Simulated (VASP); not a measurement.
# SrFeO3 (Pm-3m) in VASP: notebook

Runs on SrFeO3. Level: PBEsol. Tasks: single point.

All numbers are computed with VASP 6.6.1; they aren't measurements. Logs are shortened: lines on timing, memory, paths and dates and some standing lists are left out, and cuts for length are marked.

## Step 1: The cell of the first run

The structure is cubic, space group Pm-3m (No. 221). Conventional cell: a = 3.764 Å, b = 3.764 Å, c = 3.764 Å, α = 90.00°, β = 90.00°, γ = 90.00°. Within 3.5 Å of Sr (site symmetry m-3m) lie 12 O at 2.66 Å and 8 Fe at 3.26 Å. Within 2.5 Å of Fe (site symmetry m-3m) lie 6 O at 1.88 Å. O (site symmetry 4/mmm) has 2 Fe at 1.88 Å within 2.5 Å.

## Step 2: Single point, PBEsol, collinear spin, ferromagnetic start

File INCAR:

```
ALGO     = Normal         # electronic algorithm
EDIFF    = 1E-6           # SCF threshold, eV
ENCUT    = 520            # plane-wave cutoff, eV
GGA      = PS             # functional
ISIF     = 2              # what is computed and relaxed
ISMEAR   = -1             # smearing method
ISPIN    = 2              # spin polarisation
LASPH    = True           # aspherical terms in the spheres
LCHARG   = False          # write CHGCAR
LMAXMIX  = 4              # l up to which the mixer works
LORBIT   = 11             # projections on sites
LREAL    = False          # projectors in reciprocal space
LWAVE    = False          # write WAVECAR
MAGMOM   = 0 2.4 0 0 0    # initial moments
NBANDS   = 30             # bands
NELM     = 150            # most SCF steps
PREC     = Accurate       # precision mode
SIGMA    = 0.1            # smearing width, eV
```

File KPOINTS:

```
k-points
0
Gamma
  6 6 6
```

File POSCAR:

```
SrFeO3
1.0
    3.7639061018      0.0000000000      0.0000000000
    0.0000000000      3.7639061018      0.0000000000
    0.0000000000      0.0000000000      3.7639061018
Sr Fe O
1 1 3
Direct
    0.0000000000      0.0000000000      0.0000000000
    0.5000000000      0.5000000000      0.5000000000
    0.0000000000      0.5000000000      0.5000000000
    0.5000000000      0.0000000000      0.5000000000
    0.5000000000      0.5000000000      0.0000000000
```

Potentials or basis: VASP PAW PBE potentials, release 64 (Sr_sv, Fe, O).

Started as:

```
$ cat potpaw_PBE.64/Sr_sv/POTCAR potpaw_PBE.64/Fe/POTCAR potpaw_PBE.64/O/POTCAR > POTCAR
$ mpirun -np 1 vasp_std > vasp.out
```

OUTCAR:

```text
EDIFF = 1E-6
   ENCUT = 520
   GGA = PS
   ISIF = 2
   ISMEAR = -1
   ISPIN = 2
   LASPH = True
   LORBIT = 11
   LREAL = False
   NELM = 150
   PREC = Accurate

 ion  position               nearest neighbor table
   1  0.000  0.000  0.000-   3 2.66   4 2.66   5 2.66   3 2.66   4 2.66   3 2.66   5 2.66   3 2.66
                             4 2.66   5 2.66   4 2.66   5 2.66   2 3.26   2 3.26   2 3.26   2 3.26
   2  0.500  0.500  0.500-   3 1.88   4 1.88   5 1.88   5 1.88   4 1.88   3 1.88   1 3.26   1 3.26
                             1 3.26   1 3.26   1 3.26   1 3.26   1 3.26   1 3.26
   3  0.000  0.500  0.500-   2 1.88   2 1.88   1 2.66   1 2.66   1 2.66   1 2.66
   4  0.500  0.000  0.500-   2 1.88   2 1.88   1 2.66   1 2.66   1 2.66   1 2.66
   5  0.500  0.500  0.000-   2 1.88   2 1.88   1 2.66   1 2.66   1 2.66   1 2.66

  LATTYP: Found a simple cubic cell.
 ALAT       =     3.7639061018

  Lattice vectors:

 A1 = (   3.7639061018,   0.0000000000,   0.0000000000)
 A2 = (   0.0000000000,   3.7639061018,   0.0000000000)
 A3 = (   0.0000000000,   0.0000000000,   3.7639061018)

Analysis of symmetry for initial positions (statically):
=====================================================================
 Subroutine PRICEL returns:
 Original cell was already a primitive cell.

 Routine SETGRP: Setting up the symmetry group for a
 simple cubic supercell.

 Subroutine GETGRP returns: Found 48 space group operations
 (whereof 48 operations were pure point group operations)
 out of a pool of 48 trial point group operations.

The static configuration has the point symmetry O_h .

Analysis of symmetry for dynamics (positions and initial velocities):
=====================================================================
 Subroutine PRICEL returns:
 Original cell was already a primitive cell.

 Routine SETGRP: Setting up the symmetry group for a
 simple cubic supercell.

 Subroutine GETGRP returns: Found 48 space group operations
 (whereof 48 operations were pure point group operations)
 out of a pool of 48 trial point group operations.

The dynamic configuration has the point symmetry O_h .

Analysis of structural, dynamic, and magnetic symmetry:
=====================================================================
 Subroutine PRICEL returns:
 Original cell was already a primitive cell.

 Routine SETGRP: Setting up the symmetry group for a
 simple cubic supercell.

 Subroutine GETGRP returns: Found 48 space group operations
 (whereof 48 operations were pure point group operations)
[... 132 lines left out ...]
   LEPSILON=     F    determine dielectric tensor
   LRPA    =     F    only Hartree local field effects (RPA)
 spin polarized calculation
  energy-cutoff  :      520.00
  volume of cell :       53.32
 maximum number of plane-waves:      1472
 NGX is ok and might be reduce to    28
   NGX = 13   NGY = 13   NGZ = 13

 number of electron      35.9999984 magnetization       3.0741247

 Free energy of the ion-electron system (eV)
  ---------------------------------------------------
  ext. energy  EPLUGINS =         0.00000000
  ---------------------------------------------------
  free energy    TOTEN  =       -36.71220419 eV

  energy without entropy =      -36.65483448  energy(sigma->0) =      -36.68351933

 E-fermi :   4.1710     XC(G=0): -12.0253

 val. band max:        4.1291591466   @ k =   0.1667   0.1667   0.1667
 cond. band min:       4.1737986512   @ k =   0.5000   0.1667   0.1667
 fundamental gap:      0.0446395046
 Fermi energy:         4.1710275628

 spin component 1

 k-point     1 :       0.0000    0.0000    0.0000
  band No.  band energies     occupation
      1     -28.6566      1.00000
      2     -14.9545      1.00000
      3     -13.3292      1.00000
      4     -13.3292      1.00000
      5     -10.7267      1.00000
      6     -10.7267      1.00000
[... 649 lines left out ...]
     29      18.9442      0.00000
     30      18.9442      0.00000
 Fermi energy:         4.1710275628

 spin component 2

 k-point     1 :       0.0000    0.0000    0.0000
  band No.  band energies     occupation
      1     -28.6442      1.00000
      2     -14.7083      1.00000
      3     -13.0359      1.00000
      4     -13.0359      1.00000
      5     -10.7086      1.00000
      6     -10.7086      1.00000
[... 649 lines left out ...]
     29      19.1838      0.00000
     30      19.1838      0.00000

------------------------ aborting loop because EDIFF is reached ----------------------------------------

  FORCE on cell =-STRESS in cart. coord.  units (eV):
  Direction    XX          YY          ZZ          XY          YZ          ZX
  --------------------------------------------------------------------------------------
  -------------------------------------------------------------------------------------
  Total        0.9936296      0.9936296      0.9936296      0.0000000     -0.0000000     -0.0000000
  in kB       29.8551146     29.8551146     29.8551146      0.0000000     -0.0000000     -0.0000000
  external PRESSURE =      29.8551146 kB  Pullay stress =       0.0000000 kB

 VOLUME and BASIS-vectors are now :
 -----------------------------------------------------------------------------
  energy-cutoff  :      520.00
  volume of cell :       53.32
      direct lattice vectors                 reciprocal lattice vectors
     3.763906102  0.000000000  0.000000000     0.265681442  0.000000000  0.000000000
     0.000000000  3.763906102  0.000000000     0.000000000  0.265681442  0.000000000
     0.000000000  0.000000000  3.763906102     0.000000000  0.000000000  0.265681442

 POSITION                                       TOTAL-FORCE (eV/Angst)
 -----------------------------------------------------------------------------------
      0.00000      0.00000      0.00000         0.000000      0.000000      0.000000
      1.88195      1.88195      1.88195         0.000000      0.000000      0.000000
      0.00000      1.88195      1.88195         0.000000      0.000000      0.000000
      1.88195      0.00000      1.88195         0.000000      0.000000      0.000000
      1.88195      1.88195      0.00000         0.000000      0.000000      0.000000
 -----------------------------------------------------------------------------------
    total drift:                                0.000000      0.000000      0.000000

  FREE ENERGIE OF THE ION-ELECTRON SYSTEM (eV)
  ---------------------------------------------------
  free  energy   TOTEN  =       -36.7122041867 eV

  energy  without entropy=      -36.6548344831  energy(sigma->0) =      -36.68351933

 total charge

# of ion       s       p       d       tot
------------------------------------------
    1        2.002   5.778   0.245   8.025
    2        0.457   0.764   6.135   7.356
    3        1.563   3.433   0.000   4.996
    4        1.563   3.433   0.000   4.996
    5        1.563   3.433   0.000   4.996
--------------------------------------------------
tot          7.148  16.841   6.380  30.369

 magnetization (x)

# of ion       s       p       d       tot
------------------------------------------
    1        0.002   0.006   0.007   0.015
    2        0.012   0.004   2.490   2.506
    3        0.009   0.119   0.000   0.128
    4        0.009   0.119   0.000   0.128
    5        0.009   0.119   0.000   0.128
--------------------------------------------------
tot          0.041   0.367   2.497   2.905
```

stdout:

```text
POSCAR found type information on POSCAR SrFeO
 POSCAR found :  3 types and       5 ions
 scaLAPACK will be used
 -----------------------------------------------------------------------------
|                                                                             |
|                                                                             |
|     You enforced a specific xc type in the INCAR file but a different       |
|     I HOPE YOU KNOW WHAT YOU ARE DOING!                                     |
|                                                                             |
 -----------------------------------------------------------------------------

 LDA part: xc-table for (Slater+PW92), standard interpolation
 POSCAR, INCAR and KPOINTS ok, starting setup
 FFT: planning ... GRIDC
 FFT: planning ... GRID_SOFT
 FFT: planning ... GRID
 WAVECAR not read
 entering main loop
```

Run time: 2.2 min. Hardware: 1 thread of Intel Xeon 8259CL, shared host; peak memory 0.21 GiB.

What came out:

```
Free energy                                           : -36.7122 eV
Pressure                                              : 3.0 GPa
Net moment                                            : 3.07 μB per cell
Site moments                                          : Sr +0.01; Fe +2.51; O +0.13 μB
Valence electrons inside the program's atomic spheres : Sr 8.03; Fe 7.36; O 5.00
```

Caveat: the PAW data sets were made with another functional, which shifts forces and pressure a little; a cell with one magnetic atom can't hold antiferromagnetic order, which such compounds often take; semilocal functionals often make such compounds metallic where correlation or magnetic order opens a gap, which also shifts bond lengths. With open d or f shells a metallic result of PBEsol can be an artefact of self-interaction; +U or a hybrid may open a gap.

## Step 3: Single point, PBEsol, collinear spin, ferromagnetic start

This run uses another cell than the first one, of 11.00 Å³/atom.

File INCAR:

```
  PREC = Accurate
  ENCUT = 520
  EDIFF = 1E-7
  ISMEAR = -1
  SIGMA = 0.1
  LREAL = False
  LASPH = True
  NELM = 150
  ALGO = Normal
  ISIF = 2
  LWAVE = False
  LCHARG = False
  ISPIN = 2
  MAGMOM = 0 2.4 0 0 0
  LORBIT = 11
  LMAXMIX = 4
  GGA = PS
  NBANDS = 30
```

File KPOINTS:

```
Automatic mesh
0
Gamma
  6 6 6
```

POSCAR, as its differences from that of step 2:

```diff
@@ -2,5 +2,5 @@
 1.0
-    3.7639061018      0.0000000000      0.0000000000
-    0.0000000000      3.7639061018      0.0000000000
-    0.0000000000      0.0000000000      3.7639061018
+    3.8031162789      0.0000000000      0.0000000000
+    0.0000000000      3.8031162789      0.0000000000
+    0.0000000000      0.0000000000      3.8031162789
 Sr Fe O
```

Potentials or basis: VASP PAW PBE potentials, release 64 (Sr_sv, Fe, O).

Started as:

```
$ cat potpaw_PBE.64/Sr_sv/POTCAR potpaw_PBE.64/Fe/POTCAR potpaw_PBE.64/O/POTCAR > POTCAR
$ mpirun -np 1 vasp_std > vasp.out
```

Wall time 2.6 min (1 thread of Intel Xeon 8259CL, shared host); peak memory 0.21 GiB.

Results (log left out):

| Property | Result |
| --- | --- |
| Free energy | -36.7188 eV |
| Pressure | -2.1 GPa |
| Net moment | 3.22 μB per cell |
| Site moments | Sr +0.01; Fe +2.62; O +0.14 μB |
| Valence electrons inside the program's atomic spheres | Sr 8.00; Fe 7.25; O 4.98 |

Levels at points of the mesh, in eV from the Fermi level:
Spin up:
| k point | band 18 | band 19 | band 20 | band 21 | band 22 | band 23 |
| --- | --- | --- | --- | --- | --- | --- |
| (0.00, 0.00, 0.00) | -2.07 | -1.27 | -1.27 | -1.27 | 4.92 | 4.92 |
| (0.50, 0.00, 0.00) | -1.82 | -0.87 | -0.87 | 0.66 | 6.96 | 7.24 |
| (0.50, 0.50, 0.00) | -1.16 | -0.95 | -0.85 | 2.87 | 7.79 | 7.98 |
| (0.50, 0.50, 0.50) | -0.85 | -0.85 | 2.88 | 2.88 | 6.67 | 6.67 |
Spin down:
```
           k point  band 12  band 13  band 14  band 15  band 16  band 17  band 18  band 19  band 20  band 21
(0.00, 0.00, 0.00)    -1.72    -1.72    -1.02    -1.02    -1.02    -0.81    -0.81    -0.81     0.39     0.39
(0.50, 0.00, 0.00)    -3.25    -3.15    -2.66    -1.58    -1.58    -0.75     0.40     1.01     1.01     2.49
(0.50, 0.50, 0.00)    -3.78    -3.65    -2.12    -2.12    -0.56     0.91     0.91     1.02     1.29     4.42
(0.50, 0.50, 0.50)    -4.50    -4.50    -0.46    -0.46    -0.46     1.29     1.29     1.29     4.43     4.43
```

Caveat: the PAW data sets were made with another functional, which shifts forces and pressure a little; a cell with one magnetic atom can't hold antiferromagnetic order, which such compounds often take; semilocal functionals often make such compounds metallic where correlation or magnetic order opens a gap, which also shifts bond lengths. With open d or f shells a metallic result of PBEsol can be an artefact of self-interaction; +U or a hybrid may open a gap.

(Part 1 of 3 ends here.)
